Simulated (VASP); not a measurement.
# TaRh3 (Pm-3m) in VASP: further runs, part 2 of 2

VASP 6.6.1. The steps go on from the part before.

## Step 3: Single point, r2SCAN

This run uses another cell than the first one, of 14.42 Å³/atom.

File POSCAR:

```
TaRh3
1.0
    3.8638252284      0.0000000000      0.0000000000
    0.0000000000      3.8638252284      0.0000000000
    0.0000000000      0.0000000000      3.8638252284
Ta Rh
1 3
Direct
    0.0000000000      0.0000000000      0.0000000000
    0.0000000000      0.5000000000      0.5000000000
    0.5000000000      0.0000000000      0.5000000000
    0.5000000000      0.5000000000      0.0000000000
```

File INCAR.step1:

```
SYSTEM = TaRh3
  PREC = Accurate
  ENCUT = 680
  ISMEAR = 0
  SIGMA = 0.1
  LREAL = .FALSE.
  LASPH = .TRUE.
  NELM = 120
  NBANDS = 40
  GGA = PE
  ALGO = Normal
  EDIFF = 1E-5
  LWAVE = .TRUE.
  LCHARG = .FALSE.
  GGA_COMPAT = .FALSE.
```

File INCAR.step2:

```
SYSTEM = TaRh3
  PREC = Accurate
  ENCUT = 680
  EDIFF = 1E-6
  ISMEAR = 0
  SIGMA = 0.1
  LREAL = .FALSE.
  LASPH = .TRUE.
  NELM = 120
  ALGO = Normal
  ISIF = 2
  LWAVE = .FALSE.
  LCHARG = .TRUE.
  METAGGA = R2SCAN
  LMIXTAU = .TRUE.
  LELF = .TRUE.
  LVHAR = .TRUE.
  NBANDS = 40
  ISTART = 1
  GGA_COMPAT = .FALSE.
```

File KPOINTS:

```
regular mesh
0
G
  12 12 12
  0 0 0
```

Potentials or basis: VASP PAW PBE potentials, release 64 (Ta_sv_GW, Rh_sv_GW).

Launch:

```sh
> cat potpaw_PBE.64/Ta_sv_GW/POTCAR potpaw_PBE.64/Rh_sv_GW/POTCAR > POTCAR
> cp INCAR.step1 INCAR
> mpirun -np 1 vasp_std > vasp.out
> cp INCAR.step2 INCAR
> mpirun -np 1 vasp_std > vasp.out
```

OUTCAR:

```text
SYSTEM = TaRh3
   PREC = Accurate
   ENCUT = 680
   EDIFF = 1E-6
   ISMEAR = 0
   LREAL = .FALSE.
   LASPH = .TRUE.
   NELM = 120
   ISIF = 2
   METAGGA = R2SCAN
   ISTART = 1

 ion  position               nearest neighbor table
   1  0.000  0.000  0.000-   2 2.73   3 2.73   4 2.73   2 2.73   3 2.73   2 2.73   4 2.73   2 2.73
                             3 2.73   4 2.73   3 2.73   4 2.73
   2  0.000  0.500  0.500-   1 2.73   1 2.73   1 2.73   1 2.73
[... 1235 lines left out ...]
  Direction    XX          YY          ZZ          XY          YZ          ZX
  --------------------------------------------------------------------------------------
  -------------------------------------------------------------------------------------
  Total       -0.0538393     -0.0538393     -0.0538393      0.0000000     -0.0000000      0.0000000
  in kB       -1.4953994     -1.4953994     -1.4953994      0.0000000     -0.0000000      0.0000000
  external PRESSURE =      -1.4953994 kB  Pullay stress =       0.0000000 kB

 VOLUME and BASIS-vectors are now :
 -----------------------------------------------------------------------------
  energy-cutoff  :      680.00
  volume of cell :       57.68
      direct lattice vectors                 reciprocal lattice vectors
     3.863825228  0.000000000  0.000000000     0.258810878  0.000000000  0.000000000
     0.000000000  3.863825228  0.000000000     0.000000000  0.258810878  0.000000000
     0.000000000  0.000000000  3.863825228     0.000000000  0.000000000  0.258810878

 POSITION                                       TOTAL-FORCE (eV/Angst)
 -----------------------------------------------------------------------------------
      0.00000      0.00000      0.00000         0.000000      0.000000      0.000000
      0.00000      1.93191      1.93191         0.000000      0.000000      0.000000
      1.93191      0.00000      1.93191         0.000000      0.000000      0.000000
      1.93191      1.93191      0.00000         0.000000      0.000000      0.000000
 -----------------------------------------------------------------------------------
    total drift:                                0.000000      0.000000      0.000000

  FREE ENERGIE OF THE ION-ELECTRON SYSTEM (eV)
  ---------------------------------------------------
  free  energy   TOTEN  =      -123.5492119097 eV

  energy  without entropy=     -123.5391515901  energy(sigma->0) =     -123.54418175
```

OUTCAR.step1:

```text
SYSTEM = TaRh3
   PREC = Accurate
   ENCUT = 680
   ISMEAR = 0
   LREAL = .FALSE.
   LASPH = .TRUE.
[... 1262 lines left out ...]
      0.00000      1.93191      1.93191         0.000000      0.000000      0.000000
      1.93191      0.00000      1.93191         0.000000      0.000000      0.000000
      1.93191      1.93191      0.00000         0.000000      0.000000      0.000000
 -----------------------------------------------------------------------------------
    total drift:                                0.000000      0.000000      0.000000

  FREE ENERGIE OF THE ION-ELECTRON SYSTEM (eV)
  ---------------------------------------------------
  free  energy   TOTEN  =       -35.9639834968 eV

  energy  without entropy=      -35.9532715613  energy(sigma->0) =      -35.95862753
```

OSZICAR.step1:

```text
N       E                     dE             d eps       ncg     rms          rms(c)
DAV:   1     0.164104979547E+04    0.16410E+04   -0.42153E+04  6824   0.233E+03
DAV:   2     0.129031672520E+03   -0.15120E+04   -0.14484E+04  6808   0.110E+03
DAV:   3    -0.322785482540E+02   -0.16131E+03   -0.14718E+03 10824   0.336E+02
DAV:   4    -0.400590350376E+02   -0.77805E+01   -0.73456E+01 11488   0.933E+01
DAV:   5    -0.402791060358E+02   -0.22007E+00   -0.21832E+00 10360   0.126E+01    0.137E+02
DAV:   6    -0.371280162687E+02    0.31511E+01   -0.17393E+01  9560   0.500E+01    0.541E+01
DAV:   7    -0.384593468238E+02   -0.13313E+01   -0.10676E+01 10008   0.340E+01    0.719E+01
DAV:   8    -0.360641782864E+02    0.23952E+01   -0.34017E+00 10544   0.198E+01    0.108E+01
DAV:   9    -0.359680402576E+02    0.96138E-01   -0.69244E-01 10312   0.670E+00    0.761E+00
DAV:  10    -0.359649770525E+02    0.30632E-02   -0.51227E-02  9312   0.316E+00    0.293E+00
DAV:  11    -0.359642366108E+02    0.74044E-03   -0.18971E-03 10744   0.532E-01    0.116E+00
DAV:  12    -0.359639770010E+02    0.25961E-03   -0.61743E-04  9400   0.178E-01    0.229E-01
DAV:  13    -0.359639834968E+02   -0.64958E-05   -0.77529E-05  8208   0.947E-02
   1 F= -.35963983E+02 E0= -.35958628E+02  d E =-.107119E-01
```

It took 11 min on 1 thread of Intel Xeon Platinum 8488C (Sapphire Rapids), shared host; peak memory 0.44 GiB.

Results:

* Free energy: -123.5492 eV
* Pressure: -0.1 GPa
* Band gap on the k mesh: zero (bands 32 and 33 overlap by 2.03 eV)

Levels at points of the mesh, in eV from the Fermi level:
| k point | band 30 | band 31 | band 32 | band 33 | band 34 | band 35 |
| --- | --- | --- | --- | --- | --- | --- |
| (0.00, 0.00, 0.00) | 1.03 | 1.03 | 1.03 | 3.28 | 3.28 | 3.42 |
| (0.50, 0.00, 0.00) | -1.50 | -1.38 | -0.32 | 0.79 | 0.79 | 1.03 |
| (0.50, 0.50, 0.00) | -1.90 | -1.90 | -1.34 | -1.00 | 1.46 | 1.46 |
| (0.50, 0.50, 0.50) | 0.56 | 0.56 | 0.79 | 0.79 | 0.79 | 0.86 |

Caveat: the PAW data sets were made with another functional, which shifts forces and pressure a little; spin-orbit coupling is left out, which moves the levels of the heavy elements.
